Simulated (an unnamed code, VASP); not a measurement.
# BP: VASP beside the unnamed code

One calculation is typed for both programs; each brings its own data sets. How far apart do they land? The cell is taken from a series of runs on this material, whose earlier steps may have relaxed, scaled, displaced or heated it; both programs get it as it stands.

Main program and level: unnamed code; plane waves, with VASP 6.6.1 beside it; PBE.

## 1. The starting structure

It takes space group F-43m (No. 216, cubic). Conventional cell: a = 4.526 Å, b = 4.526 Å, c = 4.526 Å, α = 90.00°, β = 90.00°, γ = 90.00°. Nearest to B lie 4 P at 1.96 Å. Nearest to P lie 4 B at 1.96 Å. Farther neighbours are not listed.

## 2. The unnamed code: zone-centre phonons, PBE

The unnamed code runs on its default PAW (the set named soft_2) files.

Second derivatives magnify differences that forces hide, and they need a tight electronic threshold.

input.yaml reads:

```yaml
crystal:
  lattice:
    - [0.0, 2.2627570599, 2.2627570599]
    - [2.2627570599, 0.0, 2.2627570599]
    - [2.2627570599, 2.2627570599, 0.0]
  atoms:
    - { symbol: B, position: [0.0, 0.0, 0.0] }
    - { symbol: P, position: [0.25, 0.25, 0.25] }
kpoints:
  mp_grid: { grid: [12, 12, 12] }
hamiltonian:
  xc: pbe
scf:
  occupations: { method: fixed }
output:
  eigenvalues: true
phonons:
  method: dfpt
  dielectric: true
  rigid_motions: translations
  qmesh: [4, 4, 4]
  temperatures: { t_max: 1000, t_step: 50 }
  qpath:
    path:
      - [[0.0, 0.0, 0.0], [-0.5, -0.5, 0.0], [-0.375, -0.375, 0.25]]
      - [[-0.375, 0.0, 0.375], [0.0, 0.0, 0.0], [0.0, 0.0, 0.5], [-0.5, -0.25, 0.25], [-0.5, -0.5, 0.0]]
    npoints: 10
```

Run with:

```sh
> dft run input.yaml --threads 2 --pin off --max-ram 5120MiB --backend cpu --events-out ev --progress --plain --runs-dir out
```

Numbers of over 12 decimals in the logs are rounded to 6 here.

Output:

```text
Warning: phonons: the dynamical matrix that this run interpolates holds no multipole term above the dipole-dipole one, and a site of this crystal is no centre of inversion, so its interpolated transverse optical and acoustic branches and sound speeds can stay off near Gamma, and the density of states and the thermodynamics with them. What a run solves at a wave vector of phonons.qpoints, Gamma apart, where the deck admits one, is free of this, and under fd what a larger phonons.supercell samples
Engine: dft, x86_64-unknown-linux-gnu
Pseudopotentials: kind: paw
Pseudopotential: B, paw, valence charge 3, recommended cutoff 420 eV (normal), B.paw
Pseudopotential: P, paw, valence charge 5, recommended cutoff 420 eV (normal), P.paw
Functional definition: PBE
  parameter kappa = 0.804
  parameter beta = 0.066725
  exchange = pbe_x(kappa = kappa, mu = beta*pi^2/3)
  correlation = pbe_c(beta = beta)
Crystal: 2 atoms, lattice volume = 23.171 Å³
Basis set: ecut = 420 eV, 459 PW (Γ), exchange–correlation on 48×48×48 points (8 copies of the dense FFT grid, shifted against one another)
Bands: 8, of which v1, the nominal top of the filled ones, is band 4 counted from 1 (3 counted from 0)
Symmetry: 24 space group operations
k-points: 280 of 1728 (irreducible under 4 space group operations, time reversal used)
Non-local potential: B, projectors of the file, l = 0: 2, l = 1: 2, l = 2: 1
Non-local potential: P, projectors of the file, l = 0: 2, l = 1: 2, l = 2: 2
PAW form: soft (Blöchl's): semilocal exchange-correlation on the pseudo side does not see the compensation charge
PAW one-centre angular grid: B, 110 points (default); XC on 64 Gauss nodes
PAW one-centre angular grid: P, 110 points (default); XC on 64 Gauss nodes
Initial density: superposition of atomic densities (neutral atoms: chi_scale 0, normalization atom), corrected by the library's trained network
Initial wavefunctions: pseudopotential atomic-orbital guess
Functional: x = pbe(κ = 0.804, μ = 0.219515), c = pbe(β = 0.066725)
SCF iter   1: F=—  HF=-912.444436 eV  |F-HF|=—  |Δ(HF+E_count)|=         —  Δρ=1.58e-3  dr2=5.06e-4  ethr=1.77e-3  ⟨swp⟩=5.1  Hψ=16445  notcnv=0  defer=530
preconditioner: auto → none  [insulator: Δε(μ)=1.223 eV  Ē_g=12.859 eV  n_scr=0 (ndim 8)  ℏωp=21.8 eV  f_vac=0.000  ε∞_Penn≈3.9]
SCF iter   2: F=—  HF=-912.444539 eV  |F-HF|=—  |Δ(HF+E_count)|=   1.03e-4  Δρ=8.79e-4  dr2=1.72e-4  ethr=6.32e-6  ⟨swp⟩=2.4  Hψ=6148  notcnv=0  defer=545
SCF iter   3: F=—  HF=-912.444507 eV  |F-HF|=—  |Δ(HF+E_count)|=   3.18e-5  Δρ=4.16e-4  dr2=1.89e-5  ethr=2.15e-6  ⟨swp⟩=2.0  Hψ=3172  notcnv=0  defer=535
SCF iter   4: F=—  HF=-912.444529 eV  |F-HF|=—  |Δ(HF+E_count)|=   2.22e-5  Δρ=1.31e-4  dr2=4.98e-6  ethr=2.36e-7  ⟨swp⟩=2.0  Hψ=3386  notcnv=0  defer=500
SCF iter   5: F=—  HF=-912.444528 eV  |F-HF|=—  |Δ(HF+E_count)|=   1.30e-6  Δρ=3.27e-5  dr2=3.12e-7  ethr=6.23e-8  ⟨swp⟩=2.0  Hψ=3199  notcnv=0  defer=460
SCF iter   6: F=—  HF=-912.444528 eV  |F-HF|=—  |Δ(HF+E_count)|=   1.68e-7  Δρ=9.16e-6  dr2=2.49e-8  ethr=3.90e-9  ⟨swp⟩=2.0  Hψ=3261  notcnv=0  defer=455
SCF iter   7: F=—  HF=-912.444528 eV  |F-HF|=—  |Δ(HF+E_count)|=   7.64e-9  Δρ=1.00e-6  dr2=3.00e-10  ethr=3.11e-10  ⟨swp⟩=2.1  Hψ=3316  notcnv=0  defer=455
SCF iter   8: F=-912.444528 eV  HF=-912.444528 eV  |F-HF|=0.00e0  |Δ(HF+E_count)|=  9.44e-11  Δρ=1.04e-8  dr2=1.47e-14  ethr=1.25e-12  ⟨swp⟩=10.5  Hψ=15627  notcnv=0
SCF 1 converged in 8 iterations: F = -912.444528 eV  dr2 = 1.47e-14
  greatest PAW one-centre occupation: 0.775 electrons in one spin orbital (limit 2), on the P atom at site 1 (counted from 0), in its partial waves of l = 0
NSCF: frozen V_eff on 1 k-points
DFPT response loops at Γ: preconditioner auto → none (the input reference at scf.mixing.eps_inf says where Resta's filter doesn't serve); β = 0.50; Broyden in place of MSR1
── the response to a field inside a basis, on 12×12×12 k-points: an SCF that follows is theirs, and a resumed run solves both again ──
Bands: 5, of which v1, the nominal top of the filled ones, is band 4 counted from 1 (3 counted from 0)
k-points: 182 of 1728 (irreducible under 6 space group operations, time reversal used)
Initial density: handed on by an earlier stage of this run
Initial wavefunctions: pseudopotential atomic-orbital guess (no wavefunctions were taken with the density)
Eigensolver: Dense (182 Hₖ)
SCF iter   1: F=—  HF=-912.444994 eV  |F-HF|=—  |Δ(HF+E_count)|=         —  Δρ=1.54e-4  dr2=7.03e-7  ethr=1.00e-1
preconditioner: auto → none  [insulator: Δε(μ)=1.395 eV  Ē_g=9.930 eV  n_scr=0 (ndim 8)  ℏωp=21.8 eV  f_vac=0.000  ε∞_Penn≈5.8]
SCF iter   2: F=—  HF=-912.444996 eV  |F-HF|=—  |Δ(HF+E_count)|=   2.14e-6  Δρ=7.96e-5  dr2=1.97e-7  ethr=8.79e-9
SCF iter   3: F=-912.444997 eV  HF=-912.444997 eV  |F-HF|=2.11e-8  |Δ(HF+E_count)|=   7.80e-7  Δρ=1.20e-5  dr2=3.41e-8  ethr=2.47e-9
SCF 1 converged in 3 iterations: F = -912.444997 eV  dr2 = 3.41e-8
DFPT response loops at Γ: mixed as the last ones told, above
NSCF: frozen V_eff on 72 k-points
NSCF: frozen V_eff on 1872 k-points
DFPT response loops at q = (0, 0, 0.25) (fractional): mixed as the last ones told, above
NSCF: frozen V_eff on 952 k-points
[...]
Internal energy: -912.444528 eV  (E = F + TS)
E sigma→0 (E₀):  -912.444528 eV
Fermi energy:    9.377359 eV
--- Per-component energies (eV) ---
  E_band       = 22.828122
  E_kinetic    = 122.107857
  E_local      = -67.319062  (includes V_loc(G=0)·N_el)
  E_nonlocal   = 45.080456
  E_hartree    = 16.948123
  E_xc         = -94.997982
  E_vxc        = -100.711923  (∫ρ·V_xc dr)
  E_paw        = -647.984731  (= ΣΔE_a)
  E_vpaw       = -10.225451  (= ΣTr[D̂ρ^β])
  E_aug_tail   = 0.000001  (compensation charges beyond the density's cutoff)
  E_ewald      = -286.279188
  E_smearing   = -0.000000  (= −TS)
  E_closure    = 0.000000  (closes the sum)
  Σ components = -912.444528   (vs F -912.444528, Δ=0.00e0)
--- Band table (eV; the first three rows and the last of 280) ---
  k-point 0: bands = ["-6.1532", "9.3774", "9.3774", "9.3774", "12.7938", "12.7938", "12.7938", "16.8751"]
  k-point 1: bands = ["-6.0272", "8.4140", "9.1626", "9.1626", "13.0907", "13.0907", "13.1500", "17.2371"]
  k-point 2: bands = ["-5.6523", "6.5299", "8.7090", "8.7090", "13.4267", "13.7013", "13.7013", "18.1387"]
  k-point 279: bands = ["-0.9750", "1.2860", "3.6590", "3.8629", "14.7008", "16.1544", "16.6640", "16.8683"]
--- Phonons (Γ-DFPT): 2 representative perturbations + reference, on 280 of 1728 k-points (Σ response iterations 6) ---
  k mesh reduced under 4 symmetry operations, with k and −k counted as one. Each operation leaves every solved perturbation unchanged. A smaller set is not considered because the run solves the response to a homogeneous field
  ASR residual: 5.325e-6 → 0.000e0 eV/Å²; symmetrization residual: 3.120e-7 eV/Å²
  ASR residual per site (eV/Å²): 5.32e-6 4.24e-6
  Γ frequencies (cm⁻¹): 0.00 0.00 0.00 811.81 811.81 811.81
  ε∞ (high-frequency dielectric tensor):
        9.150443     0.000000    -0.000000
        0.000000     9.150443     0.000000
       -0.000000     0.000000     9.150443
  ε⁰ (static dielectric tensor: ions relaxed, cell fixed):
        9.268180     0.000000    -0.000000
        0.000000     9.268180     0.000000
       -0.000000     0.000000     9.268180
  ε⁰ − ε∞ (ionic part):
        0.117738     0.000000     0.000000
        0.000000     0.117738    -0.000000
        0.000000    -0.000000     0.117738
  softest optical mode at Γ: 811.81 cm⁻¹; the repairs (sum rule, projections) moved no ω² at Γ by more than (0.43 cm⁻¹)²
  Born effective charges Z* (e; rows j = field, columns β = displacement):
    site 0:
        -0.54110   -0.00000   -0.00000
         0.00000   -0.54110   -0.00000
        -0.00000    0.00000   -0.54110
    site 1:
         0.54110    0.00000    0.00000
        -0.00000    0.54110    0.00000
         0.00000   -0.00000    0.54110
  Z* charge neutrality: 6.330e-6 e pre-enforcement
  solved inside a basis spanned on kpoints, on 12×12×12 k-points, its susceptibility summed on 16×16×16: ε∞ is read to err by 2.6e-2, Z* by 5.5e-3 e (field_mesh: kpoints solves on kpoints); Z* is corrected for what the basis lacks
  optical modes at Γ without the LO–TO term, one row a degenerate level:
      ω (cm⁻¹)  modes    IR ((D/Å)²/amu)
        811.81      3             2.5289
  optical modes at Γ + LO–TO along q̂ = [1.0000, 0.0000, 0.0000]:
      ω (cm⁻¹)  modes    IR ((D/Å)²/amu)
        811.81      2             1.6859
        817.01      1             0.8430
  optical modes at Γ + LO–TO along q̂ = [0.0000, 1.0000, 0.0000]:
      ω (cm⁻¹)  modes    IR ((D/Å)²/amu)
        811.81      2             1.6859
        817.01      1             0.8430
  optical modes at Γ + LO–TO along q̂ = [0.0000, 0.0000, 1.0000]:
      ω (cm⁻¹)  modes    IR ((D/Å)²/amu)
        811.81      2             1.6859
        817.01      1             0.8430
--- Phonons (arbitrary-q DFPT): 8 irreducible q on the 4×4×4 mesh ---
  q = [0.0000, 0.0000, 0.0000] (star 1, of the zone-centre solve; hermiticity 3.21e-8, symmetrization 7.32e-16): -0.00 0.00 0.00 811.81 811.81 811.81
  q = [0.0000, 0.0000, 0.2500] (star 8, 2 solved perturbations on 936 of 1728 k-point pairs; hermiticity 1.96e-8, symmetrization 2.82e-15): 178.30 178.30 349.20 784.25 784.25 798.67
  q = [0.0000, 0.0000, -0.5000] (star 4, 2 solved perturbations on 476 of 1728 k-point pairs; hermiticity 8.15e-9, symmetrization 2.74e-15): 223.87 223.87 513.60 763.60 771.24 771.24
  q = [0.0000, 0.2500, 0.2500] (star 6, 4 solved perturbations in 1608 linear systems a pass and spin channel, the states on 510 of 1728 k-point pairs; hermiticity 2.53e-8, symmetrization 3.46e-15): 239.77 239.77 365.47 753.92 753.92 811.89
  q = [0.0000, 0.2500, -0.5000] (star 24, 4 solved perturbations in 5328 linear systems a pass and spin channel, the states on 1728 of 1728 k-point pairs; hermiticity 1.70e-8, symmetrization 1.32e-15): 284.09 365.03 461.91 706.57 734.40 791.63
  q = [0.0000, 0.2500, -0.2500] (star 12, 4 solved perturbations in 2892 linear systems a pass and spin channel, the states on 936 of 1728 k-point pairs; hermiticity 2.66e-8, symmetrization 2.08e-15): 261.98 355.06 416.05 718.56 746.70 793.39
  q = [0.0000, -0.5000, -0.5000] (star 3, 4 solved perturbations in 886 linear systems a pass and spin channel, the states on 280 of 1728 k-point pairs; hermiticity 2.18e-8, symmetrization 1.21e-15): 312.75 312.75 532.48 716.62 716.62 792.93
  q = [0.2500, -0.5000, -0.2500] (star 6, 4 solved perturbations in 1544 linear systems a pass and spin channel, the states on 510 of 1728 k-point pairs; hermiticity 1.54e-8, symmetrization 2.17e-15): 368.38 414.13 441.48 673.15 716.16 786.27
  sum rule: each row above includes the acoustic sum rule's correction from the zone centre's row sums; it moved no ω² by more than (0.37 cm⁻¹)²
  mesh force constants: q→R imaginary residual 1.33e-18; ASR residual 5.325e-6 → 0.000e0 eV/Å²; symmetrization residual 1.066e-14 eV/Å²
  interpolated dispersion: 63 rows × 6 modes
  density of states and harmonic sums: on the 24×24×24 q-mesh, interpolated from the force constants of a 4×4×4 supercell (with the dipole–dipole term)
  largest difference from the sums on the solved wave vectors: F 7.59e-3 eV, S 1.16e-5 and C_V 4.02e-6 eV/K
  zero-point energy: 0.203088 eV/cell   skipped modes (ω ≤ 0): 3   left out of the sums: 3.62e-5 of the cell's modes: C_V's classical limit lies that fraction below 3 k_B per atom; for a crystal, a wire or a layer, F and S can be off by more, and a phonons.interpolated_qmesh denser along its periods is the remedy for the sampling
[key lines of the parts left out:]
SCF converged after 8 iterations
Free energy (F): -912.444528 eV
```

It took 62 s on 2 threads of Intel Xeon 6975P-C (Granite Rapids), shared host.

In the SCF lines HF is the Harris–Foulkes energy and dr2 the Hartree energy of the density residual, in eV; the loop may stop once dr2 is under the threshold and the program's other checks hold. Hψ counts applications of the Hamiltonian.

(Continued in part 2 of 2.)

[Lines on the potential files, build, host, timing and source positions are cut from VASP's logs without a mark.]

[Logs are printed without paths, hosts, clocks, repeated set-up lines and the standing remarks that a program may print on its own settings, such as how far it seeks lower states.]

[Hosts, paths, dates, database ids (printed as entryN), source tags and the programs' standing remarks are cut or masked in the printed files.]

[VASP runs that did not converge can be left out without a line of their own.]
